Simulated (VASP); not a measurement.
# Li (Fm-3m) in VASP: notebook

One crystal, Li, is run at these levels: LDA; tasks: single point.

Everything below comes from runs of VASP 6.6.1. Logs are shortened: lines on timing, memory, paths and dates and some standing lists are left out, and cuts for length are marked.

### 1 The undisturbed crystal

Symmetry: Fm-3m, No. 225, cubic system. The conventional cell has a = 4.334 Å, b = 4.334 Å, c = 4.334 Å, α = 90.00°, β = 90.00°, γ = 90.00°. Li (site symmetry m-3m) is surrounded by 12 Li at 3.06 Å.

This isn't the form of Li at room conditions, which is bcc.

### 2 Single point, LDA (volume scaled by 0.96)

Input file INCAR:

```
SYSTEM = Li
PREC = Accurate
ENCUT = 520
EDIFF = 1E-7
ISMEAR = -1
SIGMA = 0.08
LREAL = .FALSE.
LASPH = .TRUE.
NELM = 60
ALGO = Normal
ISIF = 2
LWAVE = .FALSE.
LCHARG = .FALSE.
NBANDS = 8
```

Input file KPOINTS:

```
regular mesh
0
G
  16 16 16
  0 0 0
```

Input file POSCAR:

```
Li
1.0
    0.0000000000      2.1375472270      2.1375472270
    2.1375472270      0.0000000000      2.1375472270
    2.1375472270      2.1375472270      0.0000000000
Li
1
Direct
    0.0000000000      0.0000000000      0.0000000000
```

Potentials or basis: VASP PAW LDA potentials, release 64 (Li_sv).

Run with:

```console
$ cat potpaw_LDA.64/Li_sv/POTCAR > POTCAR
$ mpirun -np 1 vasp_std > vasp.out
```

OUTCAR:

```text
SYSTEM = Li
   PREC = Accurate
   ENCUT = 520
   EDIFF = 1E-7
   ISMEAR = -1
   LREAL = .FALSE.
   LASPH = .TRUE.
   NELM = 60
   ISIF = 2

 ion  position               nearest neighbor table
   1  0.000  0.000  0.000-

  LATTYP: Found a face centered cubic cell.
 ALAT       =     4.2750944540

  Lattice vectors:

 A1 = (   0.0000000000,   2.1375472270,   2.1375472270)
 A2 = (   2.1375472270,   0.0000000000,   2.1375472270)
 A3 = (   2.1375472270,   2.1375472270,   0.0000000000)

Analysis of symmetry for initial positions (statically):
=====================================================================
 Subroutine PRICEL returns:
 Original cell was already a primitive cell.

 Routine SETGRP: Setting up the symmetry group for a
 face centered cubic supercell.

 Subroutine GETGRP returns: Found 48 space group operations
 (whereof 48 operations were pure point group operations)
 out of a pool of 48 trial point group operations.

The static configuration has the point symmetry O_h .

Analysis of symmetry for dynamics (positions and initial velocities):
=====================================================================
 Subroutine PRICEL returns:
 Original cell was already a primitive cell.

 Routine SETGRP: Setting up the symmetry group for a
 face centered cubic supercell.

 Subroutine GETGRP returns: Found 48 space group operations
 (whereof 48 operations were pure point group operations)
 out of a pool of 48 trial point group operations.

The dynamic configuration has the point symmetry O_h .

 Subroutine INISYM returns: Found 48 space group operations
 (whereof 48 operations are pure point group operations),
 and found     1 'primitive' translations

----------------------------------------------------------------------------------------

                                     Primitive cell

  volume of cell :      19.5334

  direct lattice vectors                    reciprocal lattice vectors
     0.000000000  2.137547227  2.137547227    -0.233912960  0.233912960  0.233912960
     2.137547227  0.000000000  2.137547227     0.233912960 -0.233912960  0.233912960
     2.137547227  2.137547227  0.000000000     0.233912960  0.233912960 -0.233912960

  length of vectors
     3.022948279  3.022948279  3.022948279     0.405149132  0.405149132  0.405149132

  position of ions in fractional coordinates (direct lattice)
     0.000000000  0.000000000  0.000000000

  ion indices of the primitive-cell ions
   primitive index   ion index
                 1           1

----------------------------------------------------------------------------------------

 KPOINTS: regular mesh

Automatic generation of k-mesh.
 Grid dimensions read from file:
 generate k-points for:   16   16   16

 Generating k-lattice:

  Cartesian coordinates                     Fractional coordinates (reciprocal lattice)
    -0.014619560  0.014619560  0.014619560     0.062500000  0.000000000  0.000000000
     0.014619560 -0.014619560  0.014619560     0.000000000  0.062500000  0.000000000
     0.014619560  0.014619560 -0.014619560     0.000000000  0.000000000  0.062500000

  Length of vectors
     0.025321821  0.025321821  0.025321821

  Shift w.r.t. Gamma in fractional coordinates (k-lattice)
     0.000000000  0.000000000  0.000000000

 Subroutine IBZKPT returns following result:
 ===========================================

 Found    145 irreducible k-points:

 Following reciprocal coordinates:
            Coordinates               Weight
  0.000000  0.000000  0.000000      1.000000
  0.062500  0.000000  0.000000      8.000000
  0.125000  0.000000  0.000000      8.000000
  0.187500  0.000000  0.000000      8.000000
  0.250000  0.000000  0.000000      8.000000
  0.312500  0.000000  0.000000      8.000000
[... 16 lines left out ...]
 -0.125000  0.062500  0.000000     24.000000
 -0.062500  0.062500  0.000000     12.000000
 [... further k-points ...]
   k-points           NKPTS =    145   k-points in BZ     NKDIM =    145   number of bands    NBANDS=      8
   number of dos      NEDOS =    301   number of ions     NIONS =      1
   total plane-waves  NPLWV =  13824
   dimension x,y,z NGX =    24 NGY =   24 NGZ =   24
   dimension x,y,z NGXF=    48 NGYF=   48 NGZF=   48
   ions per type =               1
   NGX,Y,Z   is equivalent  to a cutoff of  13.20, 13.20, 13.20 a.u.
   NGXF,Y,Z  is equivalent  to a cutoff of  26.40, 26.40, 26.40 a.u.
 SYSTEM =  Li
   PREC   = accura    normal or accurate (medium, high low for compatibility)
   ISTART =      0    job   : 0-new  1-cont  2-samecut
   ICHARG =      2    charge: 1-file 2-atom 10-const
   ISPIN  =      1    spin polarized calculation?
   LNONCOLLINEAR =      F non collinear calculations
   LSORBIT =      F    spin-orbit coupling
   LASPH  =      T    aspherical Exc in radial PAW
   ENCUT  =  520.0 eV  38.22 Ry    6.18 a.u.   5.62  5.62  5.62*2*pi/ulx,y,z
   NELM   =     60;   NELMIN=  2; NELMDL= -5     # of ELM steps
   EDIFF  = 0.1E-06   stopping-criterion for ELM
   LREAL  =      F    real-space projection
   EDIFFG = 0.1E-05   stopping-criterion for IOM
   NSW    =      0    number of steps for IOM
   IBRION =     -1    ionic relax: 0-MD 1-quasi-New 2-CG
   NFREE  =      0    steps in history (QN), initial steepest desc. (CG)
   ISIF   =      2    stress and relaxation
   ISYM   =      2    0-nonsym 1-usesym 2-fastsym
   POTIM  = 0.5000    time-step for ionic-motion
   TEBEG  =    0.0;   TEEND  =   0.0 temperature during run
   PSTRESS=    0.0 pullay stress
   NELECT =       3.0000    total number of electrons
   NUPDOWN=      -1.0000    fix difference up-down
   EMIN   =  10.00;   EMAX   =-10.00  energy-range for DOS
   EFERMI =   0.00;   METHOD = LEGACY
   ISMEAR =    -1;   SIGMA  =   0.08  broadening in eV -4-tet -1-fermi 0-gaus
   EFERMI_NEDOS =   21; number of points for ismear=-14 and -15
   IALGO  =     38    algorithm
   IMIX   =      4    mixing-type and parameters
     AMIX     =   0.40;   BMIX     =  1.00
     AMIX_MAG =   1.60;   BMIX_MAG =  1.00
  volume/ion in A,a.u.               =      19.53       131.82
  Fermi-wavevector in a.u.,A,eV,Ry     =   0.876710  1.656743 10.457727  0.768621
  Thomas-Fermi vector in A             =   1.996558
   LORBIT       =      0    0 simple, 1 ext, 2 COOP (PROOUT), +10 PAW based schemes
   GGA     = CA    functional components
   LHFCALC =     F    Hartree Fock is set to
   AEXX    =    0.0000 exact exchange contribution
   IVDW    =     0    specifies the selected vdW correction
   LEPSILON=     F    determine dielectric tensor
   LRPA    =     F    only Hartree local field effects (RPA)
 non-spin polarized calculation
  energy-cutoff  :      520.00
  volume of cell :       19.53
 maximum number of plane-waves:       544
   NGX = 11   NGY = 11   NGZ = 11

 number of electron       2.9999993 magnetization

 Free energy of the ion-electron system (eV)
  ---------------------------------------------------
  ext. energy  EPLUGINS =         0.00000000
  ---------------------------------------------------
  free energy    TOTEN  =        -2.05239578 eV

  energy without entropy =       -2.04308683  energy(sigma->0) =       -2.04774131

 E-fermi :   0.6991     XC(G=0):  -7.2380

 val. band max:        0.6634294565   @ k =   0.5000   0.0000   0.0000
 cond. band min:       0.6999748956   @ k =   0.5000   0.0625   0.0000
 fundamental gap:      0.0365454391
 Fermi energy:         0.6991436449

 k-point     1 :       0.0000    0.0000    0.0000
  band No.  band energies     occupation
      1     -44.8642      2.00000
      2      -2.8339      2.00000
      3      15.1919      0.00000
      4      15.1919      0.00000
      5      15.1919      0.00000
      6      19.3840      0.00000
      7      19.3840      0.00000
      8      19.3840      0.00000

 k-point     2 :       0.0625    0.0000    0.0000
  band No.  band energies     occupation
      1     -44.8633      2.00000
      2      -2.7644      2.00000
      3      14.4426      0.00000
      4      15.0347      0.00000
      5      15.0347      0.00000
      6      18.6957      0.00000
      7      19.6659      0.00000
      8      19.6659      0.00000

 k-point     3 :       0.1250    0.0000    0.0000
  band No.  band energies     occupation
      1     -44.8608      2.00000
      2      -2.5560      2.00000
      3      12.7213      0.00000
      4      14.6759      0.00000
      5      14.6759      0.00000
      6      18.5700      0.00000
      7      20.2982      0.00000
      8      20.2982      0.00000

 k-point     4 :       0.1875    0.0000    0.0000
  band No.  band energies     occupation
      1     -44.8570      2.00000
      2      -2.2089      2.00000
      3      10.7611      0.00000
      4      14.2841      0.00000
      5      14.2841      0.00000
      6      18.8334      0.00000
      7      20.5236      0.00000
      8      20.5236      0.00000

 k-point     5 :       0.2500    0.0000    0.0000
  band No.  band energies     occupation
      1     -44.8525      2.00000
      2      -1.7254      2.00000
      3       8.8501      0.00000
      4      13.9502      0.00000
      5      13.9502      0.00000
      6      19.1211      0.00000
      7      19.8365      0.00000
      8      19.8365      0.00000
[... 177 lines left out ...]
 k-point    22 :      -0.1875    0.0625    0.0000
  band No.  band energies     occupation
      1     -44.8550      2.00000
      2      -1.9997      2.00000
      3      10.1221      0.00000
      4      13.0642      0.00000
      5      14.8324      0.00000
      6      18.7647      0.00000
      7      19.8748      0.00000
      8      20.1667      0.00000

 k-point    23 :      -0.1250    0.0625    0.0000
  band No.  band energies     occupation
      1     -44.8590      2.00000
      2      -2.3934      2.00000
      3      12.0554      0.00000
      4      13.4627      0.00000
      5      15.1461      0.00000
      6      18.4719      0.00000
      7      20.0464      0.00000
      8      21.0110      0.00000

 k-point    24 :      -0.0625    0.0625    0.0000
  band No.  band energies     occupation
      1     -44.8619      2.00000
      2      -2.6485      2.00000
      3      13.7951      0.00000
      4      14.0295      0.00000
      5      15.2570      0.00000
      6      18.3437      0.00000
      7      19.6403      0.00000
      8      20.7724      0.00000

 [... further k-points ...]
[... 5 lines left out ...]
  --------------------------------------------------------------------------------------
  -------------------------------------------------------------------------------------
  Total       -0.0651520     -0.0651520     -0.0651520      0.0000000     -0.0000000      0.0000000
  in kB       -5.3439341     -5.3439341     -5.3439341      0.0000000     -0.0000000      0.0000000
  external PRESSURE =      -5.3439341 kB  Pullay stress =       0.0000000 kB

 VOLUME and BASIS-vectors are now :
 -----------------------------------------------------------------------------
  energy-cutoff  :      520.00
  volume of cell :       19.53
      direct lattice vectors                 reciprocal lattice vectors
     0.000000000  2.137547227  2.137547227    -0.233912960  0.233912960  0.233912960
     2.137547227  0.000000000  2.137547227     0.233912960 -0.233912960  0.233912960
     2.137547227  2.137547227  0.000000000     0.233912960  0.233912960 -0.233912960

 POSITION                                       TOTAL-FORCE (eV/Angst)
 -----------------------------------------------------------------------------------
      0.00000      0.00000      0.00000         0.000000      0.000000      0.000000
 -----------------------------------------------------------------------------------
    total drift:                                0.000000      0.000000     -0.000000

  FREE ENERGIE OF THE ION-ELECTRON SYSTEM (eV)
  ---------------------------------------------------
  free  energy   TOTEN  =        -2.0523957824 eV

  energy  without entropy=       -2.0430868279  energy(sigma->0) =       -2.04774131
```

Run time: 11 s. Hardware: 1 thread of Intel Xeon Platinum 8259CL at 2.50GHz (Skylake/Cascade Lake), shared host; peak memory 0.12 GiB.

What came out:

| Quantity | Value |
| --- | --- |
| Free energy | -2.0524 eV |
| Band gap on the k mesh | none (metal or under the smearing width) |

Levels at points of the mesh, in eV from the Fermi level:
| k point | band 1 | band 2 | band 3 | band 4 | band 5 | band 6 | band 7 |
| --- | --- | --- | --- | --- | --- | --- | --- |
| (0.00, 0.00, 0.00) | -45.56 | -3.53 | 14.49 | 14.49 | 14.49 | 18.68 | 18.68 |
| (0.50, 0.00, 0.00) | -45.54 | -0.04 | 3.10 | 12.75 | 12.75 | 17.01 | 17.01 |
| (0.50, 0.50, 0.00) | -45.53 | 1.53 | 4.91 | 8.53 | 8.53 | 10.93 | 15.82 |

Caveat: the cutoff is under 1.25 times the usual one of these potentials, so pressure, stress and relaxed cells hold a basis-set (Pulay) error.

### 3 Single point, LDA (volume scaled by 0.98)

Input file INCAR:

```
  PREC = Accurate
  ENCUT = 520
  EDIFF = 1E-6
  ISMEAR = -1
  SIGMA = 0.08
  LREAL = F
  LASPH = T
  NELM = 60
  ALGO = Normal
  ISIF = 2
  LWAVE = F
  LCHARG = F
  NBANDS = 8
```

Input file KPOINTS:

```
Automatic mesh
0
Gamma
  16 16 16
```

Input file POSCAR:

```
Li
1.0
    0.0000000000      2.1522893978      2.1522893978
    2.1522893978      0.0000000000      2.1522893978
    2.1522893978      2.1522893978      0.0000000000
Li
1
Direct
    0.0000000000      0.0000000000      0.0000000000
```

Potentials or basis: VASP PAW LDA potentials, release 64 (Li_sv).

Run with:

```console
$ cat potpaw_LDA.64/Li_sv/POTCAR > POTCAR
$ mpirun -np 1 vasp_std > vasp.out
```

Wall time 8.5 s (1 thread of Intel Xeon Platinum 8259CL at 2.50GHz (Skylake/Cascade Lake), shared host); peak memory 0.13 GiB.

The run converged. Its results:

- Free energy: -2.0510 eV
- Band gap on the k mesh: none (metal or under the smearing width)

Levels at points of the mesh, in eV from the Fermi level:
| k point | band 1 | band 2 | band 3 | band 4 | band 5 | band 6 |
| --- | --- | --- | --- | --- | --- | --- |
| (0.00, 0.00, 0.00) | -45.60 | -3.51 | 14.28 | 14.28 | 14.28 | 18.44 |
| (0.50, 0.00, 0.00) | -45.58 | -0.03 | 3.02 | 12.57 | 12.57 | 16.79 |
| (0.50, 0.50, 0.00) | -45.57 | 1.51 | 4.83 | 8.41 | 8.41 | 10.79 |

Caveat: the cutoff is under 1.25 times the usual one of these potentials, so pressure, stress and relaxed cells hold a basis-set (Pulay) error.

### 4 Single point, LDA (volume scaled by 1.02)

Input file INCAR:

```
SYSTEM = Li
ALGO = Normal
EDIFF = 1E-6
ENCUT = 520
ISIF = 2
ISMEAR = -1
LASPH = .True.
LCHARG = .False.
LREAL = .False.
LWAVE = .False.
NBANDS = 8
NELM = 60
PREC = Accurate
SIGMA = 0.08
```

Input file KPOINTS:

```
k-points
0
Gamma
  16 16 16
  0 0 0
```

Input file POSCAR:

```
Li
1.0
    0.0000000000      2.1811826361      2.1811826361
    2.1811826361      0.0000000000      2.1811826361
    2.1811826361      2.1811826361      0.0000000000
Li
1
Direct
    0.0000000000      0.0000000000      0.0000000000
```

Run with:

```console
$ cat potpaw_LDA.64/Li_sv/POTCAR > POTCAR
$ mpirun -np 1 vasp_std > vasp.out
```

It took 9.1 s on 1 thread of Intel Xeon Platinum 8259CL at 2.50GHz (Skylake/Cascade Lake), shared host; peak memory 0.13 GiB.

Results (log left out):

```yaml
Free_energy: -2.0463 eV
Band_gap_on_the_k_mesh: none (metal or under the smearing width)
```

Levels at points of the mesh, in eV from the Fermi level:
```
           k point  band 1  band 2  band 3  band 4  band 5  band 6
(0.00, 0.00, 0.00)  -45.67   -3.46   13.88   13.88   13.88   17.97
(0.50, 0.00, 0.00)  -45.65   -0.01    2.89   12.22   12.22   16.37
(0.50, 0.50, 0.00)  -45.64    1.48    4.68    8.19    8.19   10.53
```

Caveat: the cutoff is under 1.25 times the usual one of these potentials, so pressure, stress and relaxed cells hold a basis-set (Pulay) error.

### 5 Summary

```csv
cell,gap on the mesh (eV)
volume scaled by 0.96,none
volume scaled by 0.98,none
volume scaled by 1.02,none
```

Alike in all rows: task single point; level LDA; potentials or basis VASP PAW LDA potentials, release 64 (Li_sv); no spin polarisation; k mesh 16 × 16 × 16; cutoff (eV) 520; smearing fermi-dirac 0.08 eV.

Caveats: the cutoff is under 1.25 times the usual one of these potentials, so pressure, stress and relaxed cells hold a basis-set (Pulay) error.

Total energies depend on the potentials used, so only differences within one code and one set of settings carry meaning.
